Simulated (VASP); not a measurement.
# Lattice of YPd3 across functionals and dispersion corrections, part 2 of 3

How close do the usual functionals, with and without dispersion, come to the cell of YPd3? The start is a cell from a database of measured crystal structures.

VASP 6.6.1, plane waves and PAW; the level of theory is named at each step.

Still holding for the runs below: This run has no spin polarisation. Its electron count is odd, so without a moment it is a metal by construction. The k-mesh is coarse for a metal.

So far. Step 2 (Relaxation with PBEsol): It ends with forces that vanish by symmetry and a pressure of 0.00 GPa. The volume lies -1.2 % from that of the database's start, which holds the thermal and zero-point expansion of its experiment. The conventional cell has a = 4.056 Å.

### Step 3. Relaxation with LDA

This step: LDA; plane waves and PAW (Y_sv, Pd) (VASP 6.6.1).

LDA, the lowest rung, knows the local density alone.

File INCAR:

```
SYSTEM = YPd3
PREC = Accurate
ENCUT = 520
EDIFF = 1E-06
NELM = 100
ISMEAR = -1
SIGMA = 0.05
LREAL = .FALSE.
ALGO = Normal
GGA = CA
NBANDS = 26
LASPH = .TRUE.
LORBIT = 11
LWAVE = .FALSE.
LCHARG = .FALSE.
KPAR = 2
IBRION = 2
NSW = 60
ISIF = 3
EDIFFG = -0.01
```

File POSCAR:

```
YPd3
1.0
    4.0730000000      0.0000000000      0.0000000000
    0.0000000000      4.0730000000      0.0000000000
    0.0000000000      0.0000000000      4.0730000000
Y Pd
1 3
Direct
    0.0000000000      0.0000000000      0.0000000000
    0.0000000000      0.5000000000      0.5000000000
    0.5000000000      0.0000000000      0.5000000000
    0.5000000000      0.5000000000      0.0000000000
```

File KPOINTS:

```
Automatic mesh
0
Gamma
6 6 6
0 0 0
```

PAW data sets: Y_sv and Pd (PBE family, release 64).

Command:

```bash
mpirun -np 2 vasp_std
```

Log:

```text
[banner, memory and clock lines left out]
running    2 mpi-ranks, on    1 nodes
 distrk:  each k-point on    1 cores,    2 groups
 distr:  one band on    1 cores,    1 groups

 POSCAR found type information on POSCAR Y Pd
 POSCAR found :  2 types and       4 ions
 [... a notice as in an earlier step ...]

 LDA part: xc-table for (Slater(with rela. corr.)+CA(PZ))
 , standard interpolation
 POSCAR, INCAR and KPOINTS ok, starting setup
 FFT: planning ... GRIDC
 FFT: planning ... GRID_SOFT
 FFT: planning ... GRID
 WAVECAR not read
 entering main loop
       N       E                     dE             d eps       ncg     rms          rms(c)
DAV:   1     0.253179030359E+03    0.25318E+03   -0.21314E+04  1040   0.156E+03
DAV:   2    -0.207502428999E+02   -0.27393E+03   -0.26507E+03  1128   0.356E+02
DAV:   3    -0.311981704798E+02   -0.10448E+02   -0.10266E+02  1368   0.611E+01
DAV:   4    -0.314676657171E+02   -0.26950E+00   -0.26853E+00  1320   0.850E+00
DAV:   5    -0.314741361023E+02   -0.64704E-02   -0.64674E-02  1262   0.114E+00    0.426E+01
DAV:   6    -0.304206580057E+02    0.10535E+01   -0.69327E+00  1050   0.174E+01    0.187E+01
DAV:   7    -0.302159739902E+02    0.20468E+00   -0.28697E+00  1220   0.106E+01    0.161E+01
DAV:   8    -0.300433866618E+02    0.17259E+00   -0.10137E+00  1246   0.670E+00    0.277E+00
DAV:   9    -0.300337269160E+02    0.96597E-02   -0.80028E-02  1090   0.187E+00    0.157E+00
DAV:  10    -0.300331411337E+02    0.58578E-03   -0.43424E-03  1296   0.413E-01    0.161E-01
DAV:  11    -0.300331993491E+02   -0.58215E-04   -0.86142E-04  1130   0.194E-01    0.209E-01
DAV:  12    -0.300331078475E+02    0.91502E-04   -0.31037E-04  1074   0.107E-01    0.142E-02
DAV:  13    -0.300331089039E+02   -0.10564E-05   -0.12520E-05  1180   0.220E-02    0.319E-02
DAV:  14    -0.300331087205E+02    0.18343E-06   -0.96922E-07   704   0.587E-03
   1 F= -.30033109E+02 E0= -.30020380E+02  d E =-.300331E+02
 curvature:   0.00 expect dE= 0.000E+00 dE for cont linesearch  0.000E+00
 trial: gam= 0.00000 g(F)=  0.000E+00 g(S)=  0.211E+00 ort = 0.000E+00 (trialstep = 0.100E+01)
 search vector abs. value=  0.211E+00
 bond charge predicted
       N       E                     dE             d eps       ncg     rms          rms(c)
DAV:   1    -0.344542768389E+02   -0.44212E+01   -0.74483E+01  1064   0.646E+01    0.256E+01
DAV:   2    -0.311246320816E+02    0.33296E+01   -0.34397E+01  1166   0.387E+01    0.120E+01
DAV:   3    -0.300572967698E+02    0.10673E+01   -0.29423E+00  1152   0.128E+01    0.301E+00
DAV:   4    -0.299776269963E+02    0.79670E-01   -0.11349E+00  1306   0.478E+00    0.455E+00
DAV:   5    -0.299755971039E+02    0.20299E-02   -0.84827E-02  1166   0.154E+00    0.261E+00
DAV:   6    -0.299925643688E+02   -0.16967E-01   -0.11491E-02  1260   0.640E-01    0.763E-01
DAV:   7    -0.299976418472E+02   -0.50775E-02   -0.16194E-02  1500   0.552E-01    0.315E-01
DAV:   8    -0.299977967231E+02   -0.15488E-03   -0.97374E-04  1516   0.190E-01    0.137E-01
DAV:   9    -0.299980197350E+02   -0.22301E-03   -0.41625E-04  1456   0.837E-02    0.850E-02
DAV:  10    -0.299980169608E+02    0.27743E-05   -0.23193E-05  1060   0.335E-02    0.165E-02
DAV:  11    -0.299980158971E+02    0.10637E-05   -0.64811E-06  1130   0.150E-02    0.693E-03
DAV:  12    -0.299980158550E+02    0.42121E-07   -0.49466E-07   562   0.485E-03
   2 F= -.29998016E+02 E0= -.29985163E+02  d E =0.350929E-01
 trial-energy change:    0.035093  1 .order    0.045904   -0.210829    0.302638
 step:   0.4418(harm=  0.4106)  dis= 0.00000  next Energy=   -30.080608 (dE=-0.475E-01)
 bond charge predicted
       N       E                     dE             d eps       ncg     rms          rms(c)
DAV:   1    -0.313326795274E+02   -0.13347E+01   -0.21576E+01  1040   0.369E+01    0.112E+01
DAV:   2    -0.303382529116E+02    0.99443E+00   -0.80472E+00  1198   0.192E+01    0.520E+00
DAV:   3    -0.301049871362E+02    0.23327E+00   -0.86779E-01  1184   0.616E+00    0.195E+00
DAV:   4    -0.300760084586E+02    0.28979E-01   -0.46065E-01  1388   0.343E+00    0.165E+00
DAV:   5    -0.300746063541E+02    0.14021E-02   -0.26292E-02  1160   0.116E+00    0.119E+00
DAV:   6    -0.300816941017E+02   -0.70877E-02   -0.88758E-03  1236   0.556E-01    0.382E-01
DAV:   7    -0.300813471994E+02    0.34690E-03   -0.27177E-03  1468   0.315E-01    0.952E-02
DAV:   8    -0.300815730976E+02   -0.22590E-03   -0.86302E-04  1518   0.127E-01    0.157E-01
DAV:   9    -0.300815463823E+02    0.26715E-04   -0.84220E-05  1156   0.610E-02    0.370E-02
DAV:  10    -0.300815464746E+02   -0.92258E-07   -0.92000E-06  1238   0.117E-02
   3 F= -.30081546E+02 E0= -.30068602E+02  d E =-.484378E-01
 curvature:  -0.20 expect dE=-0.981E-05 dE for cont linesearch -0.981E-05
 trial: gam=-0.01485 g(F)=  0.478E-63 g(S)=  0.479E-04 ort = 0.318E-02 (trialstep = 0.888E+00)
 search vector abs. value=  0.110E-07
 reached required accuracy - stopping structural energy minimisation
```

The job ended after 20 s (2 MPI ranks of Intel Xeon 6975P-C (Granite Rapids), shared host; peak memory 0.34 GiB).

OUTCAR, selected parts (step 3):

```text
The static configuration has the point symmetry O_h .

 Found     20 irreducible k-points:

   NELECT =      41.0000    total number of electrons

 E-fermi :   8.0337

 k-point     1 :       0.0000    0.0000    0.0000
  band No.  band energies     occupation
    ...
     16       7.0375      2.00000
     17       7.5880      1.99973
     18       8.0607      0.73680
     19       8.0607      0.73680
     20       8.0607      0.73680
     21      11.7392      0.00000
     22      11.7392      0.00000
     23      11.7392      0.00000
     24      11.9194      0.00000
     25      11.9194      0.00000
    ...

 k-point     2 :       0.1667    0.0000    0.0000
  band No.  band energies     occupation
    ...
     16       7.0518      2.00000
     17       7.3980      1.99999
     18       7.4983      1.99996
     19       7.4983      1.99996
     20       8.0612      0.73166
     21       9.9180      0.00000
     22      11.5237      0.00000
     23      11.5237      0.00000
     24      11.7163      0.00000
     25      12.7160      0.00000
    ...

  Total       -0.0363983     -0.0363983     -0.0363983      0.0000000      0.0000000     -0.0000000
  in kB       -0.8972502     -0.8972502     -0.8972502      0.0000000      0.0000000     -0.0000000
  external PRESSURE =      -0.8972502 kB  Pullay stress =       0.0000000 kB

  energy-cutoff  :      520.00
  volume of cell :       64.99
      direct lattice vectors                 reciprocal lattice vectors
     4.020617605  0.000000000 -0.000000000     0.248718008  0.000000000 -0.000000000
    -0.000000000  4.020617605 -0.000000000     0.000000000  0.248718008  0.000000000
     0.000000000 -0.000000000  4.020617605     0.000000000  0.000000000  0.248718008

 POSITION                                       TOTAL-FORCE (eV/Angst)
 -----------------------------------------------------------------------------------
      0.00000      0.00000      0.00000         0.000000      0.000000      0.000000
     -0.00000      2.01031      2.01031        -0.000000      0.000000      0.000000
      2.01031     -0.00000      2.01031         0.000000     -0.000000      0.000000
      2.01031      2.01031     -0.00000         0.000000      0.000000      0.000000
 -----------------------------------------------------------------------------------
    total drift:                                0.000000      0.000000     -0.000000

  FREE ENERGIE OF THE ION-ELECTRON SYSTEM (eV)
  ---------------------------------------------------
  free  energy   TOTEN  =       -30.0815464746 eV

  energy  without entropy=      -30.0556572466  energy(sigma->0) =      -30.06860186

 total charge
# of ion       s       p       d       f       tot
--------------------------------------------------
    1        2.287   6.487   1.185   0.100  10.059
    2        0.511   0.430   8.599   0.000   9.540
    3        0.511   0.430   8.599   0.000   9.540
    4        0.511   0.430   8.599   0.000   9.540
--------------------------------------------------
tot          3.821   7.777  26.981   0.100  38.678

[... 8 parts as in an earlier step ...]

[... 5 further parts left out ...]
```

The PAW data sets were made with PBE, though LDA sets exist; this is a small mismatch.

Step by step:

```
step  energy less that of the first step (eV)  largest force (eV/Å)  pressure (GPa)  volume (Å³)
   1                                   0.0000                0.0000           -5.72        67.57
   2                                   0.0351                0.0000            8.98        61.84
   3                                  -0.0484                0.0000           -0.09        64.99
```

```
conventional cell, symmetrised  before  after  change
                         a (Å)   4.073  4.021  -1.3 %
                         b (Å)   4.073  4.021  -1.3 %
                         c (Å)   4.073  4.021  -1.3 %
              volume (Å³/atom)   16.89  16.25  -3.8 %
```

The relaxed structure:

```xyz
4
Lattice="4.0206 0.0000 0.0000 0.0000 4.0206 0.0000 0.0000 0.0000 4.0206" Properties=species:S:1:pos:R:3 pbc="T T T"
Y     0.0000    0.0000    0.0000
Pd    0.0000    2.0103    2.0103
Pd    2.0103    0.0000    2.0103
Pd    2.0103    2.0103    0.0000
```

This step gave:

```
free energy (TOTEN)             : -30.08 eV
energy at zero smearing         : -30.07 eV
Fermi energy                    : 8.034 eV
pressure                        : -0.08973 GPa
SCF cycles over all ionic steps : 36
```

It ends at 16.25 Å³/atom, -3.8 % from the start, with -0.09 GPa left. The conventional cell has a = 4.021 Å.

### Step 4. Relaxation with PBE

This step: PBE; plane waves and PAW (Y_sv, Pd) (VASP 6.6.1).

PBE, the usual starting point, adds the gradient of the density.

INCAR, as its differences from that of step 3:

```diff
@@ -9,3 +9,3 @@
 ALGO = Normal
-GGA = CA
+GGA = PE
 NBANDS = 26
```

POSCAR is that of step 3.

KPOINTS is that of step 3.

Command:

```bash
mpirun -np 2 vasp_std
```

Log:

```text
[banner, memory and clock lines left out]
running    2 mpi-ranks, on    1 nodes
[...]
LDA part: xc-table for (Slater+PW92), standard interpolation
 POSCAR, INCAR and KPOINTS ok, starting setup
[...]
entering main loop
       N       E                     dE             d eps       ncg     rms          rms(c)
DAV:   1     0.257413202524E+03    0.25741E+03   -0.21404E+04  1040   0.156E+03
DAV:   2    -0.160133719240E+02   -0.27343E+03   -0.26449E+03  1136   0.356E+02
DAV:   3    -0.260431249246E+02   -0.10030E+02   -0.98225E+01  1386   0.604E+01
DAV:   4    -0.262888078223E+02   -0.24568E+00   -0.24500E+00  1296   0.816E+00
[...]
DAV:  11    -0.254559652430E+02   -0.41299E-04   -0.51954E-04  1154   0.155E-01    0.146E-01
DAV:  12    -0.254559422459E+02    0.22997E-04   -0.93574E-05  1082   0.574E-02    0.288E-02
DAV:  13    -0.254559420794E+02    0.16654E-06   -0.60889E-06  1174   0.145E-02
   1 F= -.25455942E+02 E0= -.25443696E+02  d E =-.254559E+02
[...]
DAV:   9    -0.254534303781E+02    0.45795E-05   -0.12738E-04  1106   0.543E-02    0.386E-02
DAV:  10    -0.254534299954E+02    0.38275E-06   -0.23627E-06   988   0.994E-03
   2 F= -.25453430E+02 E0= -.25442421E+02  d E =0.251208E-02
 trial-energy change:    0.002512  1 .order   -0.005336   -0.193926    0.183254
 step:   0.4830(harm=  0.5141)  dis= 0.00000  next Energy=   -25.501888 (dE=-0.459E-01)
[...]
N       E                     dE             d eps       ncg     rms          rms(c)
DAV:   1    -0.266152972914E+02   -0.11619E+01   -0.17044E+01  1048   0.312E+01    0.109E+01
DAV:   2    -0.259391175456E+02    0.67618E+00   -0.10409E+01  1216   0.206E+01    0.698E+00
DAV:   3    -0.255232896646E+02    0.41583E+00   -0.11388E+00  1172   0.741E+00    0.173E+00
DAV:   4    -0.255072607282E+02    0.16029E-01   -0.45901E-01  1304   0.318E+00    0.300E+00
[...]
DAV:   9    -0.255011334092E+02    0.16435E-04   -0.85522E-05  1338   0.515E-02    0.160E-01
DAV:  10    -0.255012119451E+02   -0.78536E-04   -0.11641E-04  1444   0.660E-02    0.386E-02
DAV:  11    -0.255012111127E+02    0.83240E-06   -0.92075E-06  1132   0.165E-02
   3 F= -.25501211E+02 E0= -.25489605E+02  d E =-.452690E-01
[...]
reached required accuracy - stopping structural energy minimisation
```

Run time: 24 s. Hardware: 2 MPI ranks; peak memory 0.38 GiB.

From OUTCAR (step 4):

```text
  Total       -0.0014633     -0.0014633     -0.0014633      0.0000000      0.0000000      0.0000000
  in kB       -0.0333319     -0.0333319     -0.0333319      0.0000000      0.0000000      0.0000000
  external PRESSURE =      -0.0333319 kB  Pullay stress =       0.0000000 kB

 POSITION                                       TOTAL-FORCE (eV/Angst)
 -----------------------------------------------------------------------------------
      0.00000      0.00000      0.00000         0.000000      0.000000      0.000000
     -0.00000      2.06396      2.06396        -0.000000     -0.000000      0.000000
      2.06396     -0.00000      2.06396         0.000000      0.000000      0.000000
      2.06396      2.06396      0.00000         0.000000     -0.000000      0.000000
 -----------------------------------------------------------------------------------
    total drift:                                0.000000      0.000000     -0.000000

  FREE ENERGIE OF THE ION-ELECTRON SYSTEM (eV)
  ---------------------------------------------------
  free  energy   TOTEN  =       -25.5012111127 eV

  energy  without entropy=      -25.4779988920  energy(sigma->0) =      -25.48960500

[... 2 parts as in an earlier step ...]

[... 2 further parts left out ...]
[key lines of the parts left out:]
E-fermi :   7.4148
```

The steps of the relaxation:

| step | energy less that of the first step (eV) | largest force (eV/Å) | pressure (GPa) | volume (Å³) |
| --- | --- | --- | --- | --- |
| 1 | 0.0000 | 0.0000 | 5.49 | 67.57 |
| 2 | 0.0025 | 0.0000 | -4.78 | 73.39 |
| 3 | -0.0453 | 0.0000 | 0.00 | 70.34 |

| conventional cell, symmetrised | before | after | change |
| --- | --- | --- | --- |
| a (Å) | 4.073 | 4.128 | +1.3 % |
| b (Å) | 4.073 | 4.128 | +1.3 % |
| c (Å) | 4.073 | 4.128 | +1.3 % |
| volume (Å³/atom) | 16.89 | 17.58 | +4.1 % |

The relaxed structure:

```
Y Pd
1.0
     4.12793    0.00000    0.00000
     0.00000    4.12793    0.00000
     0.00000    0.00000    4.12793
Y Pd
1 3
Direct
  0.00000 0.00000 0.00000
  0.00000 0.50000 0.50000
  0.50000 0.00000 0.50000
  0.50000 0.50000 0.00000
```

It ends at 17.58 Å³/atom, +4.1 % from the start, with 0.00 GPa left. The conventional cell has a = 4.128 Å.

### Step 5. Relaxation with r2SCAN

This step: r2SCAN; plane waves and PAW (Y_sv, Pd) (VASP 6.6.1).

r2SCAN adds the kinetic-energy density, costs more than a GGA and is run with LASPH.

INCAR, as its differences from that of step 4:

```diff
@@ -9,5 +9,5 @@
 ALGO = Normal
-GGA = PE
+METAGGA = R2SCAN
+LASPH = .TRUE.
 NBANDS = 26
-LASPH = .TRUE.
 LORBIT = 11
```

POSCAR is that of step 4.

KPOINTS is that of step 4.

Command:

```bash
mpirun -np 2 vasp_std
```

Log:

```text
[banner, memory and clock lines left out]
running    2 mpi-ranks, on    1 nodes
[...]
[... a notice as in an earlier step ...]

 LDA part: xc-table for (None), standard interpolation
 POSCAR, INCAR and KPOINTS ok, starting setup
[...]
entering main loop
       N       E                     dE             d eps       ncg     rms          rms(c)
DAV:   1     0.187598897000E+03    0.18760E+03   -0.21962E+04  1040   0.161E+03
DAV:   2    -0.944089187643E+02   -0.28201E+03   -0.27288E+03  1130   0.366E+02
DAV:   3    -0.105702023590E+03   -0.11293E+02   -0.11096E+02  1424   0.636E+01
DAV:   4    -0.106038285912E+03   -0.33626E+00   -0.33422E+00  1334   0.933E+00
[...]
DAV:  12    -0.926620166710E+02   -0.11160E-03   -0.59895E-04  1222   0.163E-01    0.337E-02
DAV:  13    -0.926620225062E+02   -0.58352E-05   -0.24804E-05  1340   0.281E-02    0.110E-02
DAV:  14    -0.926620230340E+02   -0.52789E-06   -0.89617E-06  1128   0.167E-02
   1 F= -.92662023E+02 E0= -.92652262E+02  d E =-.926620E+02
[...]
DAV:   9    -0.926577136499E+02   -0.59319E-05   -0.38259E-05  1278   0.308E-02    0.136E-02
DAV:  10    -0.926577136636E+02   -0.13705E-07   -0.25816E-06   978   0.101E-02
   2 F= -.92657714E+02 E0= -.92648663E+02  d E =0.430937E-02
 trial-energy change:    0.004309  1 .order    0.003045   -0.053818    0.059907
 step:   0.4567(harm=  0.4732)  dis= 0.00000  next Energy=   -92.674191 (dE=-0.122E-01)
[...]
N       E                     dE             d eps       ncg     rms          rms(c)
DAV:   1    -0.929986087840E+02   -0.34090E+00   -0.50519E+00  1040   0.177E+01    0.587E+00
DAV:   2    -0.927769549890E+02    0.22165E+00   -0.26489E+00  1226   0.109E+01    0.358E+00
DAV:   3    -0.926805060963E+02    0.96449E-01   -0.29234E-01  1196   0.367E+00    0.822E-01
DAV:   4    -0.926740191806E+02    0.64869E-02   -0.92782E-02  1370   0.151E+00    0.122E+00
[...]
DAV:   8    -0.926740944230E+02   -0.57287E-04   -0.56935E-05  1254   0.424E-02    0.818E-02
DAV:   9    -0.926741116886E+02   -0.17266E-04   -0.42948E-05  1496   0.256E-02    0.471E-03
DAV:  10    -0.926741115033E+02    0.18531E-06   -0.65310E-07   608   0.544E-03
   3 F= -.92674112E+02 E0= -.92664722E+02  d E =-.120885E-01
[...]
reached required accuracy - stopping structural energy minimisation
```

Wall time 75 s (2 MPI ranks); peak memory 0.39 GiB.

(Part 2 of 3 ends here.)

[Lines on the potential files, build, host, timing and source positions are cut from VASP's logs without a mark.]

[Logs are printed without paths, hosts, clocks, repeated set-up lines and the standing remarks that a program may print on its own settings, such as how far it seeks lower states.]

[Hosts, paths, dates, database ids (printed as entryN), source tags and the programs' standing remarks are cut or masked in the printed files.]

[A measured line is paired with the nearest computed mode of its activity, which favours agreement.]

[In band tables of VASP the shares of atoms and orbitals are scaled to a sum of 1 inside the atoms' spheres.]
